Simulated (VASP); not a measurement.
# GdIn (P4/mmm) in VASP: notebook

GdIn is run at these levels: PBEsol+D3(BJ); tasks: single point.

Everything below comes from runs of VASP 6.6.1. Logs are shortened: lines on timing, memory, paths and dates and some standing lists are left out, and cuts for length are marked.

## 1. The cell of the first run

The structure is tetragonal, space group P4/mmm (No. 123). The conventional cell has a = 3.698 Å, b = 3.698 Å, c = 3.514 Å, α = 90.00°, β = 90.00°, γ = 90.00°. Gd (site symmetry 4/mmm) has 8 In at 3.15 Å and 6 Gd at 3.51 to 3.70 Å within 4.1 Å. In (site symmetry 4/mmm) has 8 Gd at 3.15 Å and 6 In at 3.51 to 3.70 Å within 4.1 Å.

## 2. Single point, PBEsol+D3(BJ), collinear spin, ferromagnetic start

Input file INCAR:

```
PREC     = Accurate       # precision mode
ENCUT    = 520            # plane-wave cutoff, eV
EDIFF    = 1E-6           # SCF threshold, eV
ISMEAR   = -1             # smearing method
SIGMA    = 0.1            # smearing width, eV
LREAL    = False          # projectors in reciprocal space
LASPH    = True           # aspherical terms in the spheres
NELM     = 150            # most SCF steps
ALGO     = Normal         # electronic algorithm
ISIF     = 2              # what is computed and relaxed
LWAVE    = False          # write WAVECAR
LCHARG   = False          # write CHGCAR
ISPIN    = 2              # spin polarisation
MAGMOM   = 9.1 0          # initial moments
LORBIT   = 11             # projections on sites
LMAXMIX  = 6              # l up to which the mixer works
GGA      = PS             # functional
IVDW     = 12             # dispersion correction
NBANDS   = 26             # bands
```

Input file KPOINTS:

```
regular mesh
0
Gamma
  8 8 8
```

Input file POSCAR:

```
GdIn
1.0
    3.6978243430      0.0000000000      0.0000000000
    0.0000000000      3.6978243430      0.0000000000
    0.0000000000      0.0000000000      3.5143813600
Gd In
1 1
Direct
    0.0000000000      0.0000000000      0.0000000000
    0.5000000000      0.5000000000      0.5000000000
```

Potentials or basis: VASP PAW PBE potentials, release 64 (Gd, In_d).

The run is started by

```bash
$ cat potpaw_PBE.64/Gd/POTCAR potpaw_PBE.64/In_d/POTCAR > POTCAR
$ mpirun -np 1 vasp_std > vasp.out
```

OUTCAR:

```text
PREC = Accurate
   ENCUT = 520
   EDIFF = 1E-6
   ISMEAR = -1
   LREAL = False
   LASPH = True
   NELM = 150
   ISIF = 2
   ISPIN = 2
   LORBIT = 11
   GGA = PS
   IVDW = 12
 IVDW          = 12

 ion  position               nearest neighbor table
   1  0.000  0.000  0.000-   2 3.15   2 3.15   2 3.15   2 3.15   2 3.15   2 3.15   2 3.15   2 3.15

   2  0.500  0.500  0.500-   1 3.15   1 3.15   1 3.15   1 3.15   1 3.15   1 3.15   1 3.15   1 3.15

  LATTYP: Found a simple tetragonal cell.
 ALAT       =     3.6978243430
 C/A-ratio  =     0.9503916449

  Lattice vectors:

 A1 = (   3.6978243430,   0.0000000000,   0.0000000000)
 A2 = (   0.0000000000,   3.6978243430,   0.0000000000)
 A3 = (   0.0000000000,   0.0000000000,   3.5143813600)

Analysis of symmetry for initial positions (statically):
=====================================================================
 Subroutine PRICEL returns:
 Original cell was already a primitive cell.

 Routine SETGRP: Setting up the symmetry group for a
 simple tetragonal supercell.

 Subroutine GETGRP returns: Found 16 space group operations
 (whereof 16 operations were pure point group operations)
 out of a pool of 16 trial point group operations.

The static configuration has the point symmetry D_4h.

Analysis of symmetry for dynamics (positions and initial velocities):
=====================================================================
 Subroutine PRICEL returns:
 Original cell was already a primitive cell.

 Routine SETGRP: Setting up the symmetry group for a
 simple tetragonal supercell.

 Subroutine GETGRP returns: Found 16 space group operations
 (whereof 16 operations were pure point group operations)
 out of a pool of 16 trial point group operations.

The dynamic configuration has the point symmetry D_4h.

Analysis of structural, dynamic, and magnetic symmetry:
=====================================================================
 Subroutine PRICEL returns:
 Original cell was already a primitive cell.

 Routine SETGRP: Setting up the symmetry group for a
 simple tetragonal supercell.

 Subroutine GETGRP returns: Found 16 space group operations
 (whereof 16 operations were pure point group operations)
 out of a pool of 16 trial point group operations.

The overall configuration has the point symmetry D_4h.

 Subroutine INISYM returns: Found 16 space group operations
 (whereof 16 operations are pure point group operations),
 and found     1 'primitive' translations

----------------------------------------------------------------------------------------

                                     Primitive cell

  volume of cell :      48.0553

  direct lattice vectors                    reciprocal lattice vectors
     3.697824343  0.000000000  0.000000000     0.270429287  0.000000000  0.000000000
     0.000000000  3.697824343  0.000000000     0.000000000  0.270429287  0.000000000
     0.000000000  0.000000000  3.514381360     0.000000000  0.000000000  0.284545101

  length of vectors
     3.697824343  3.697824343  3.514381360     0.270429287  0.270429287  0.284545101

  position of ions in fractional coordinates (direct lattice)
     0.000000000  0.000000000  0.000000000
     0.500000000  0.500000000  0.500000000

  ion indices of the primitive-cell ions
   primitive index   ion index
                 1           1
                 2           2

----------------------------------------------------------------------------------------

 KPOINTS: regular mesh

Automatic generation of k-mesh.
 Grid dimensions read from file:
 generate k-points for:    8    8    8

 Generating k-lattice:

  Cartesian coordinates                     Fractional coordinates (reciprocal lattice)
     0.033803661  0.000000000  0.000000000     0.125000000  0.000000000  0.000000000
     0.000000000  0.033803661  0.000000000     0.000000000  0.125000000  0.000000000
     0.000000000  0.000000000  0.035568138     0.000000000  0.000000000  0.125000000

  Length of vectors
     0.033803661  0.033803661  0.035568138

  Shift w.r.t. Gamma in fractional coordinates (k-lattice)
     0.000000000  0.000000000  0.000000000

 Subroutine IBZKPT returns following result:
 ===========================================

 Found     75 irreducible k-points:

 Following reciprocal coordinates:
            Coordinates               Weight
  0.000000  0.000000  0.000000      1.000000
  0.125000  0.000000  0.000000      4.000000
  0.250000  0.000000  0.000000      4.000000
  0.375000  0.000000  0.000000      4.000000
  0.500000  0.000000  0.000000      2.000000
  0.125000  0.125000  0.000000      4.000000
[... 16 lines left out ...]
  0.375000  0.125000  0.125000     16.000000
  0.500000  0.125000  0.125000      8.000000
 [... further k-points ...]
   k-points           NKPTS =     75   k-points in BZ     NKDIM =     75   number of bands    NBANDS=     26
   number of dos      NEDOS =    301   number of ions     NIONS =      2
   total plane-waves  NPLWV =  21952
   dimension x,y,z NGX =    28 NGY =   28 NGZ =   28
   dimension x,y,z NGXF=    56 NGYF=   56 NGZF=   56
   ions per type =               1   1
   NGX,Y,Z   is equivalent  to a cutoff of  12.59, 12.59, 13.25 a.u.
   NGXF,Y,Z  is equivalent  to a cutoff of  25.18, 25.18, 26.49 a.u.
 SYSTEM =  unknown system
   PREC   = accura    normal or accurate (medium, high low for compatibility)
   ISTART =      0    job   : 0-new  1-cont  2-samecut
   ICHARG =      2    charge: 1-file 2-atom 10-const
   ISPIN  =      2    spin polarized calculation?
   LNONCOLLINEAR =      F non collinear calculations
   LSORBIT =      F    spin-orbit coupling
   LASPH  =      T    aspherical Exc in radial PAW
   ENCUT  =  520.0 eV  38.22 Ry    6.18 a.u.   6.88  6.88  6.53*2*pi/ulx,y,z
   NELM   =    150;   NELMIN=  2; NELMDL= -5     # of ELM steps
   EDIFF  = 0.1E-05   stopping-criterion for ELM
   LREAL  =      F    real-space projection
   EDIFFG = 0.1E-04   stopping-criterion for IOM
   NSW    =      0    number of steps for IOM
   IBRION =     -1    ionic relax: 0-MD 1-quasi-New 2-CG
   NFREE  =      0    steps in history (QN), initial steepest desc. (CG)
   ISIF   =      2    stress and relaxation
   ISYM   =      2    0-nonsym 1-usesym 2-fastsym
   POTIM  = 0.5000    time-step for ionic-motion
   TEBEG  =    0.0;   TEEND  =   0.0 temperature during run
   PSTRESS=    0.0 pullay stress
   NELECT =      31.0000    total number of electrons
   NUPDOWN=      -1.0000    fix difference up-down
   EMIN   =  10.00;   EMAX   =-10.00  energy-range for DOS
   EFERMI =   0.00;   METHOD = LEGACY
   ISMEAR =    -1;   SIGMA  =   0.10  broadening in eV -4-tet -1-fermi 0-gaus
   EFERMI_NEDOS =   21; number of points for ismear=-14 and -15
   IALGO  =     38    algorithm
   IMIX   =      4    mixing-type and parameters
     AMIX     =   0.40;   BMIX     =  1.00
     AMIX_MAG =   1.60;   BMIX_MAG =  1.00
  volume/ion in A,a.u.               =      24.03       162.15
  Fermi-wavevector in a.u.,A,eV,Ry     =   1.414539  2.673091 27.224176  2.000920
  Thomas-Fermi vector in A             =   2.536071
   LORBIT       =     11    0 simple, 1 ext, 2 COOP (PROOUT), +10 PAW based schemes
   GGA     = PS    functional components
   LHFCALC =     F    Hartree Fock is set to
   AEXX    =    0.0000 exact exchange contribution
   IVDW    =    12    specifies the selected vdW correction
   LEPSILON=     F    determine dielectric tensor
   LRPA    =     F    only Hartree local field effects (RPA)
 spin polarized calculation
  energy-cutoff  :      520.00
  volume of cell :       48.06
 maximum number of plane-waves:      1309
 NGX is ok and might be reduce to    28
   NGX = 13   NGY = 13   NGZ = 13

 number of electron      31.0000002 magnetization       7.1809744

 Free energy of the ion-electron system (eV)
  ---------------------------------------------------
  ext. energy  EPLUGINS =         0.00000000
  ---------------------------------------------------
  free energy    TOTEN  =       -16.03713748 eV

  energy without entropy =      -15.98711905  energy(sigma->0) =      -16.01212826

 E-fermi :   6.5448     XC(G=0): -11.2513

 val. band max:        6.5188200294   @ k =   0.5000   0.2500   0.0000
 cond. band min:       6.5453520828   @ k =   0.0000   0.0000   0.1250
 fundamental gap:      0.0265320534
 Fermi energy:         6.5448454910

 spin component 1

 k-point     1 :       0.0000    0.0000    0.0000
  band No.  band energies     occupation
      1     -38.4905      1.00000
      2     -15.8206      1.00000
      3     -15.8206      1.00000
      4     -15.7339      1.00000
      5      -7.8822      1.00000
      6      -7.8451      1.00000
[... 18 lines left out ...]
     25      10.8961      0.00000
     26      14.3095      0.00000

 k-point     2 :       0.1250    0.0000    0.0000
  band No.  band energies     occupation
      1     -38.4880      1.00000
      2     -15.8755      1.00000
      3     -15.8177      1.00000
      4     -15.7309      1.00000
      5      -7.8759      1.00000
      6      -7.8234      1.00000
[... 18 lines left out ...]
     25      12.2155      0.00000
[... 608 lines left out ...]
     25      14.4176      0.00000
     26      15.6504      0.00000

 k-point    24 :       0.5000    0.1250    0.1250
  band No.  band energies     occupation
      1     -38.4671      1.00000
      2     -16.1589      1.00000
      3     -15.8387      1.00000
      4     -15.7842      1.00000
      5      -7.8150      1.00000
      6      -7.7800      1.00000
[... 18 lines left out ...]
     25      14.3877      0.00000
     26      14.9094      0.00000

 [... further k-points ...]

 spin component 2

 k-point     1 :       0.0000    0.0000    0.0000
  band No.  band energies     occupation
      1     -35.3635      1.00000
      2     -13.5606      1.00000
      3     -13.5606      1.00000
      4     -13.4332      1.00000
      5      -7.8909      1.00000
      6      -7.8555      1.00000
[... 18 lines left out ...]
     25      11.6876      0.00000
     26      15.0092      0.00000

 k-point     2 :       0.1250    0.0000    0.0000
  band No.  band energies     occupation
      1     -35.3603      1.00000
      2     -13.6329      1.00000
      3     -13.5579      1.00000
      4     -13.4302      1.00000
      5      -7.8848      1.00000
      6      -7.8328      1.00000
[... 18 lines left out ...]
     25      12.9244      0.00000
[... 608 lines left out ...]
     25      15.0592      0.00000
     26      16.1432      0.00000

 k-point    24 :       0.5000    0.1250    0.1250
  band No.  band energies     occupation
      1     -35.3333      1.00000
      2     -13.9956      1.00000
      3     -13.5883      1.00000
      4     -13.4964      1.00000
      5      -7.8253      1.00000
      6      -7.7790      1.00000
[... 18 lines left out ...]
     25      14.9049      0.00000
     26      15.6091      0.00000

 [... further k-points ...]

------------------------ aborting loop because EDIFF is reached ----------------------------------------

 Edisp (eV)   -1.06269

 E8    (eV) :    -0.7844

  FORCE on cell =-STRESS in cart. coord.  units (eV):
  Direction    XX          YY          ZZ          XY          YZ          ZX
  --------------------------------------------------------------------------------------
  -------------------------------------------------------------------------------------
  Total       0.73931     0.73931     0.92255     0.00000     0.00000     0.00000
  in kB      24.64885    24.64885    30.75817     0.00000     0.00000     0.00000
  external pressure =       26.69 kB  Pullay stress =        0.00 kB

 VOLUME and BASIS-vectors are now :
 -----------------------------------------------------------------------------
  energy-cutoff  :      520.00
  volume of cell :       48.06
      direct lattice vectors                 reciprocal lattice vectors
     3.697824343  0.000000000  0.000000000     0.270429287  0.000000000  0.000000000
     0.000000000  3.697824343  0.000000000     0.000000000  0.270429287  0.000000000
     0.000000000  0.000000000  3.514381360     0.000000000  0.000000000  0.284545101

 POSITION                                       TOTAL-FORCE (eV/Angst)
 -----------------------------------------------------------------------------------
      0.00000      0.00000      0.00000         0.000000      0.000000      0.000000
      1.84891      1.84891      1.75719         0.000000      0.000000      0.000000
 -----------------------------------------------------------------------------------
    total drift:                                0.000000      0.000000      0.000000

  FREE ENERGIE OF THE ION-ELECTRON SYSTEM (eV)
  ---------------------------------------------------
  free  energy   TOTEN  =       -17.0998302815 eV

  energy  without entropy=      -17.0498118505  energy(sigma->0) =      -17.07482107

 total charge

# of ion       s       p       d       f       tot
--------------------------------------------------
    1        2.040   5.582   0.616   7.018  15.256
    2        0.940   0.812   9.835   0.000  11.587
--------------------------------------------------
tot          2.980   6.394  10.451   7.018  26.843

 magnetization (x)

# of ion       s       p       d       f       tot
--------------------------------------------------
    1        0.000  -0.066   0.152   6.759   6.846
    2       -0.022  -0.019   0.004   0.000  -0.036
--------------------------------------------------
tot         -0.021  -0.084   0.156   6.759   6.810
```

It took 8 min on 1 thread of Intel Xeon 8259CL, shared host; peak memory 0.31 GiB.

What came out:

- Free energy: -17.0998 eV
- Pressure: 2.7 GPa
- Net moment: 7.18 μB per cell
- Site moments: Gd +6.85; In -0.04 μB
- Valence electrons inside the program's atomic spheres: Gd 15.26; In 11.59
- Dispersion energy per atom: -0.531 eV

Stress tensor (GPa, compression positive):
```
2.46 0.00 0.00
0.00 2.46 0.00
0.00 0.00 3.08
```

Caveat: three body term missing; the PAW data sets were made with another functional, which shifts forces and pressure a little; spin-orbit coupling is left out, which moves the levels of the heavy elements; semilocal functionals describe open f shells poorly, which spoils levels, moments and volumes.

(Continued in part 2 of 2.)
